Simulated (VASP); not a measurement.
# MoRh (P-6m2) in VASP: single point with r2SCAN

Aim: the single point of MoRh with r2SCAN.

Program: VASP 6.6.1. These are calculated values, not measurements. Logs are shortened: lines on timing, memory, paths and dates and some standing lists are left out, and cuts for length are marked.

**1. The cell of the first run**

Symmetry: P-6m2, No. 187, hexagonal system. Conventional cell: a = 2.758 Å, b = 2.758 Å, c = 4.411 Å, α = 90.00°, β = 90.00°, γ = 120.00°. Mo (site symmetry -6m2) has 6 Rh at 2.72 Å and 6 Mo at 2.76 Å within 3.6 Å. Rh (site symmetry -6m2) has 6 Mo at 2.72 Å and 6 Rh at 2.76 Å within 3.6 Å.

**2. Single point, r2SCAN**

File POSCAR:

```
MoRh
1.0
    2.7584870145      0.0000000000      0.0000000000
   -1.3792435073      2.3889198306      0.0000000000
    0.0000000000      0.0000000000      4.4108494604
Mo Rh
1 1
Direct
    0.0000000000      0.0000000000      0.5000000000
    0.3333333333      0.6666666667      0.0000000000
```

File INCAR.step1:

```
SYSTEM = MoRh
PREC = Accurate ; ENCUT = 520
ISMEAR = 0 ; SIGMA = 0.1
LREAL = .FALSE. ; LASPH = .TRUE.
NELM = 80 ; NBANDS = 22
GGA = PE ; ALGO = Normal
EDIFF = 1E-4 ; LWAVE = .TRUE.
LCHARG = .FALSE.
```

File INCAR.step2:

```
SYSTEM = MoRh
PREC = Accurate ; ENCUT = 520
EDIFF = 1E-6 ; ISMEAR = 0
SIGMA = 0.1 ; LREAL = .FALSE.
LASPH = .TRUE. ; NELM = 80
ALGO = Normal ; ISIF = 2
LWAVE = .FALSE. ; LCHARG = .TRUE.
METAGGA = R2SCAN ; LMIXTAU = .TRUE.
LELF = .TRUE. ; LVHAR = .TRUE.
NBANDS = 22 ; ISTART = 1
```

File KPOINTS:

```
Automatic mesh
0
G
  24 24 12
  0 0 0
```

Potentials or basis: VASP PAW PBE potentials, release 64 (Mo_sv, Rh_pv).

The run is started by

```console
$ cat potpaw_PBE.64/Mo_sv/POTCAR potpaw_PBE.64/Rh_pv/POTCAR > POTCAR
$ cp INCAR.step1 INCAR
$ mpirun -np 1 vasp_std > vasp.out
$ cp INCAR.step2 INCAR
$ mpirun -np 1 vasp_std > vasp.out
```

OUTCAR:

```text
SYSTEM = MoRh
   PREC = Accurate
   ENCUT = 520
   EDIFF = 1E-6
   ISMEAR = 0
   LREAL = .FALSE.
   LASPH = .TRUE.
   NELM = 80
   ISIF = 2
   METAGGA = R2SCAN
   ISTART = 1

 ion  position               nearest neighbor table
   1  0.000  0.000  0.500-   2 2.72   2 2.72   2 2.72   2 2.72   2 2.72   2 2.72
   2  0.333  0.667  0.000-   1 2.72   1 2.72   1 2.72   1 2.72   1 2.72   1 2.72

  LATTYP: Found a hexagonal cell.
 ALAT       =     2.7584870145
 C/A-ratio  =     1.5990104130

  Lattice vectors:

 A1 = (   2.7584870145,   0.0000000000,   0.0000000000)
 A2 = (  -1.3792435073,   2.3889198306,   0.0000000000)
 A3 = (   0.0000000000,   0.0000000000,   4.4108494604)

Analysis of symmetry for initial positions (statically):
=====================================================================
 Subroutine PRICEL returns:
 Original cell was already a primitive cell.

 Routine SETGRP: Setting up the symmetry group for a
 hexagonal supercell.

 Subroutine GETGRP returns: Found 12 space group operations
 (whereof 12 operations were pure point group operations)
 out of a pool of 24 trial point group operations.

The static configuration has the point symmetry D_3h.

Analysis of symmetry for dynamics (positions and initial velocities):
=====================================================================
 Subroutine PRICEL returns:
 Original cell was already a primitive cell.

 Routine SETGRP: Setting up the symmetry group for a
 hexagonal supercell.

 Subroutine GETGRP returns: Found 12 space group operations
 (whereof 12 operations were pure point group operations)
 out of a pool of 24 trial point group operations.

The dynamic configuration has the point symmetry D_3h.

 Subroutine INISYM returns: Found 12 space group operations
 (whereof 12 operations are pure point group operations),
 and found     1 'primitive' translations

----------------------------------------------------------------------------------------

                                     Primitive cell

  volume of cell :      29.0666

  direct lattice vectors                    reciprocal lattice vectors
     2.758487015  0.000000000  0.000000000     0.362517567  0.209299615  0.000000000
    -1.379243507  2.388919831  0.000000000     0.000000000  0.418599229  0.000000000
     0.000000000  0.000000000  4.410849460     0.000000000  0.000000000  0.226713700

  length of vectors
     2.758487015  2.758487015  4.410849460     0.418599229  0.418599229  0.226713700

  position of ions in fractional coordinates (direct lattice)
     0.000000000  0.000000000  0.500000000
     0.333333333  0.666666667  0.000000000

  ion indices of the primitive-cell ions
   primitive index   ion index
                 1           1
                 2           2

----------------------------------------------------------------------------------------

 KPOINTS: Automatic mesh

Automatic generation of k-mesh.
 Grid dimensions read from file:
 generate k-points for:   24   24   12

 Generating k-lattice:

  Cartesian coordinates                     Fractional coordinates (reciprocal lattice)
     0.015104899  0.008720817  0.000000000     0.041666667 -0.000000000  0.000000000
     0.000000000  0.017441635  0.000000000     0.000000000  0.041666667  0.000000000
     0.000000000  0.000000000  0.018892808     0.000000000  0.000000000  0.083333333

  Length of vectors
     0.017441635  0.017441635  0.018892808

  Shift w.r.t. Gamma in fractional coordinates (k-lattice)
     0.000000000  0.000000000  0.000000000

 Subroutine IBZKPT returns following result:
 ===========================================

 Found    427 irreducible k-points:

 Following reciprocal coordinates:
            Coordinates               Weight
  0.000000  0.000000  0.000000      1.000000
  0.041667  0.000000  0.000000      6.000000
  0.083333  0.000000  0.000000      6.000000
  0.125000  0.000000  0.000000      6.000000
  0.166667  0.000000  0.000000      6.000000
  0.208333  0.000000  0.000000      6.000000
[... 16 lines left out ...]
  0.416667  0.041667  0.000000     12.000000
  0.458333  0.041667  0.000000     12.000000
 [... further k-points ...]
   k-points           NKPTS =    427   k-points in BZ     NKDIM =    427   number of bands    NBANDS=     22
   number of dos      NEDOS =    301   number of ions     NIONS =      2
   total plane-waves  NPLWV =  20736
   dimension x,y,z NGX =    24 NGY =   24 NGZ =   36
   dimension x,y,z NGXF=    48 NGYF=   48 NGZF=   72
   ions per type =               1   1
   NGX,Y,Z   is equivalent  to a cutoff of  14.46, 14.46, 13.57 a.u.
   NGXF,Y,Z  is equivalent  to a cutoff of  28.93, 28.93, 27.14 a.u.
 SYSTEM =  MoRh
   PREC   = accura    normal or accurate (medium, high low for compatibility)
   ISTART =      1    job   : 0-new  1-cont  2-samecut
   ICHARG =      0    charge: 1-file 2-atom 10-const
   ISPIN  =      1    spin polarized calculation?
   LNONCOLLINEAR =      F non collinear calculations
   LSORBIT =      F    spin-orbit coupling
   LASPH  =      T    aspherical Exc in radial PAW
   ENCUT  =  520.0 eV  38.22 Ry    6.18 a.u.   5.13  5.13  8.20*2*pi/ulx,y,z
   NELM   =     80;   NELMIN=  2; NELMDL=  0     # of ELM steps
   EDIFF  = 0.1E-05   stopping-criterion for ELM
   LREAL  =      F    real-space projection
   EDIFFG = 0.1E-04   stopping-criterion for IOM
   NSW    =      0    number of steps for IOM
   IBRION =     -1    ionic relax: 0-MD 1-quasi-New 2-CG
   NFREE  =      0    steps in history (QN), initial steepest desc. (CG)
   ISIF   =      2    stress and relaxation
   ISYM   =      2    0-nonsym 1-usesym 2-fastsym
   POTIM  = 0.5000    time-step for ionic-motion
   TEBEG  =    0.0;   TEEND  =   0.0 temperature during run
   PSTRESS=    0.0 pullay stress
   NELECT =      29.0000    total number of electrons
   NUPDOWN=      -1.0000    fix difference up-down
   EMIN   =  10.00;   EMAX   =-10.00  energy-range for DOS
   EFERMI =   0.00;   METHOD = LEGACY
   ISMEAR =     0;   SIGMA  =   0.10  broadening in eV -4-tet -1-fermi 0-gaus
   EFERMI_NEDOS =   21; number of points for ismear=-14 and -15
   IALGO  =     38    algorithm
   IMIX   =      4    mixing-type and parameters
     AMIX     =   0.40;   BMIX     =  1.00
     AMIX_MAG =   1.60;   BMIX_MAG =  1.00
  volume/ion in A,a.u.               =      14.53        98.08
  Fermi-wavevector in a.u.,A,eV,Ry     =   1.635847  3.091302 36.409111  2.675994
  Thomas-Fermi vector in A             =   2.727251
   LORBIT       =      0    0 simple, 1 ext, 2 COOP (PROOUT), +10 PAW based schemes
   METAGGA = R2SCAN    functional components
   LHFCALC =     F    Hartree Fock is set to
   AEXX    =    0.0000 exact exchange contribution
   IVDW    =     0    specifies the selected vdW correction
   LEPSILON=     F    determine dielectric tensor
   LRPA    =     F    only Hartree local field effects (RPA)
 non-spin polarized calculation
 Gauss-broadening in eV      SIGMA  =   0.10
  energy-cutoff  :      520.00
  volume of cell :       29.07
 maximum number of plane-waves:       808
 NGX is ok and might be reduce to    24
   NGX = 11   NGY = 11   NGZ = 17

 number of electron      29.0000001 magnetization

 Free energy of the ion-electron system (eV)
  ---------------------------------------------------
  ext. energy  EPLUGINS =         0.00000000
  ---------------------------------------------------
  free energy    TOTEN  =       -50.39060307 eV

  energy without entropy =      -50.38307907  energy(sigma->0) =      -50.38684107

 E-fermi :  12.2166     XC(G=0): -14.9821

 val. band max:       12.2123484274   @ k =   0.3750   0.2083   0.3333
 cond. band min:      12.2170052529   @ k =   0.0417   0.0000   0.2500
 fundamental gap:      0.0046568255
 Fermi energy:        12.2165803054

 k-point     1 :       0.0000    0.0000    0.0000
  band No.  band energies     occupation
      1     -50.7005      2.00000
      2     -35.9960      2.00000
      3     -35.5962      2.00000
      4     -35.5962      2.00000
      5     -24.1058      2.00000
      6     -23.2878      2.00000
[... 14 lines left out ...]
     21      26.8327      0.00000
     22      29.5765      0.00000

 k-point     2 :       0.0417    0.0000    0.0000
  band No.  band energies     occupation
      1     -50.6969      2.00000
      2     -35.9946      2.00000
      3     -35.6043      2.00000
      4     -35.5981      2.00000
      5     -24.1030      2.00000
      6     -23.3121      2.00000
[... 14 lines left out ...]
     21      26.9758      0.00000
     22      29.6603      0.00000

 k-point     3 :       0.0833    0.0000    0.0000
  band No.  band energies     occupation
      1     -50.6861      2.00000
      2     -35.9906      2.00000
      3     -35.6281      2.00000
      4     -35.6039      2.00000
      5     -24.0947      2.00000
      6     -23.3830      2.00000
[... 14 lines left out ...]
     21      27.3815      0.00000
     22      29.8954      0.00000

 k-point     4 :       0.1250    0.0000    0.0000
  band No.  band energies     occupation
      1     -50.6688      2.00000
      2     -35.9842      2.00000
      3     -35.6658      2.00000
      4     -35.6130      2.00000
      5     -24.0816      2.00000
      6     -23.4948      2.00000
[... 14 lines left out ...]
     21      27.9549      0.00000
     22      29.7341      0.00000

 k-point     5 :       0.1667    0.0000    0.0000
  band No.  band energies     occupation
      1     -50.6463      2.00000
      2     -35.9758      2.00000
      3     -35.7147      2.00000
      4     -35.6248      2.00000
      5     -24.0643      2.00000
      6     -23.6386      2.00000
[... 14 lines left out ...]
     21      28.3694      0.00000
     22      29.7340      0.00000

 k-point     6 :       0.2083    0.0000    0.0000
  band No.  band energies     occupation
      1     -50.6199      2.00000
      2     -35.9660      2.00000
      3     -35.7713      2.00000
      4     -35.6386      2.00000
      5     -24.0441      2.00000
      6     -23.8035      2.00000
[... 14 lines left out ...]
     21      27.9010      0.00000
     22      29.7133      0.00000

 k-point     7 :       0.2500    0.0000    0.0000
  band No.  band energies     occupation
      1     -50.5914      2.00000
      2     -35.9556      2.00000
      3     -35.8317      2.00000
      4     -35.6533      2.00000
      5     -24.0223      2.00000
      6     -23.9777      2.00000
[... 324 lines left out ...]
      6     -23.9886      2.00000
[... 14 lines left out ...]
     21      24.7288      0.00000
     22      28.0144      0.00000

 k-point    21 :       0.3333    0.0417    0.0000
  band No.  band energies     occupation
      1     -50.5225      2.00000
      2     -35.9715      2.00000
      3     -35.9304      2.00000
      4     -35.6922      2.00000
      5     -24.3739      2.00000
      6     -23.9695      2.00000
[... 14 lines left out ...]
     21      23.6466      0.00000
     22      27.1028      0.00000

 k-point    22 :       0.3750    0.0417    0.0000
  band No.  band energies     occupation
      1     -50.5020      2.00000
      2     -36.0130      2.00000
      3     -35.9230      2.00000
      4     -35.7030      2.00000
      5     -24.4900      2.00000
      6     -23.9538      2.00000
[... 14 lines left out ...]
     21      23.2833      0.00000
     22      26.3202      0.00000

 k-point    23 :       0.4167    0.0417    0.0000
  band No.  band energies     occupation
      1     -50.4874      2.00000
      2     -36.0422      2.00000
      3     -35.9177      2.00000
      4     -35.7106      2.00000
      5     -24.5714      2.00000
      6     -23.9426      2.00000
[... 14 lines left out ...]
     21      23.8028      0.00000
     22      25.7265      0.00000

 k-point    24 :       0.4583    0.0417    0.0000
  band No.  band energies     occupation
      1     -50.4799      2.00000
      2     -36.0573      2.00000
      3     -35.9150      2.00000
      4     -35.7145      2.00000
      5     -24.6133      2.00000
      6     -23.9368      2.00000
[... 14 lines left out ...]
     21      24.0814      0.00000
     22      25.4000      0.00000

 [... further k-points ...]

------------------------ aborting loop because EDIFF is reached ----------------------------------------

  FORCE on cell =-STRESS in cart. coord.  units (eV):
  Direction    XX          YY          ZZ          XY          YZ          ZX
  --------------------------------------------------------------------------------------
  -------------------------------------------------------------------------------------
  Total        0.2080336      0.2080336      0.2268553     -0.0000000     -0.0000000      0.0000000
  in kB       11.4669870     11.4669870     12.5044550     -0.0000000     -0.0000000      0.0000000
  external PRESSURE =      11.8128097 kB  Pullay stress =       0.0000000 kB

 VOLUME and BASIS-vectors are now :
 -----------------------------------------------------------------------------
  energy-cutoff  :      520.00
  volume of cell :       29.07
      direct lattice vectors                 reciprocal lattice vectors
     2.758487015  0.000000000  0.000000000     0.362517567  0.209299615  0.000000000
    -1.379243507  2.388919831  0.000000000     0.000000000  0.418599229  0.000000000
     0.000000000  0.000000000  4.410849460     0.000000000  0.000000000  0.226713700

 POSITION                                       TOTAL-FORCE (eV/Angst)
 -----------------------------------------------------------------------------------
      0.00000      0.00000      2.20542         0.000000     -0.000000      0.000000
     -0.00000      1.59261      0.00000        -0.000000      0.000000      0.000000
 -----------------------------------------------------------------------------------
    total drift:                                0.000000     -0.000000     -0.000000

  FREE ENERGIE OF THE ION-ELECTRON SYSTEM (eV)
  ---------------------------------------------------
  free  energy   TOTEN  =       -50.3906030651 eV

  energy  without entropy=      -50.3830790679  energy(sigma->0) =      -50.38684107
```

Run time: 23 min. Hardware: 1 thread of AMD EPYC 7R43 (Zen 3), shared host; peak memory 0.34 GiB.

What came out:

```yaml
Free_energy: -50.3906 eV
Pressure: 1.2 GPa
```

Caveat: the PAW data sets were made with another functional, which shifts forces and pressure a little.
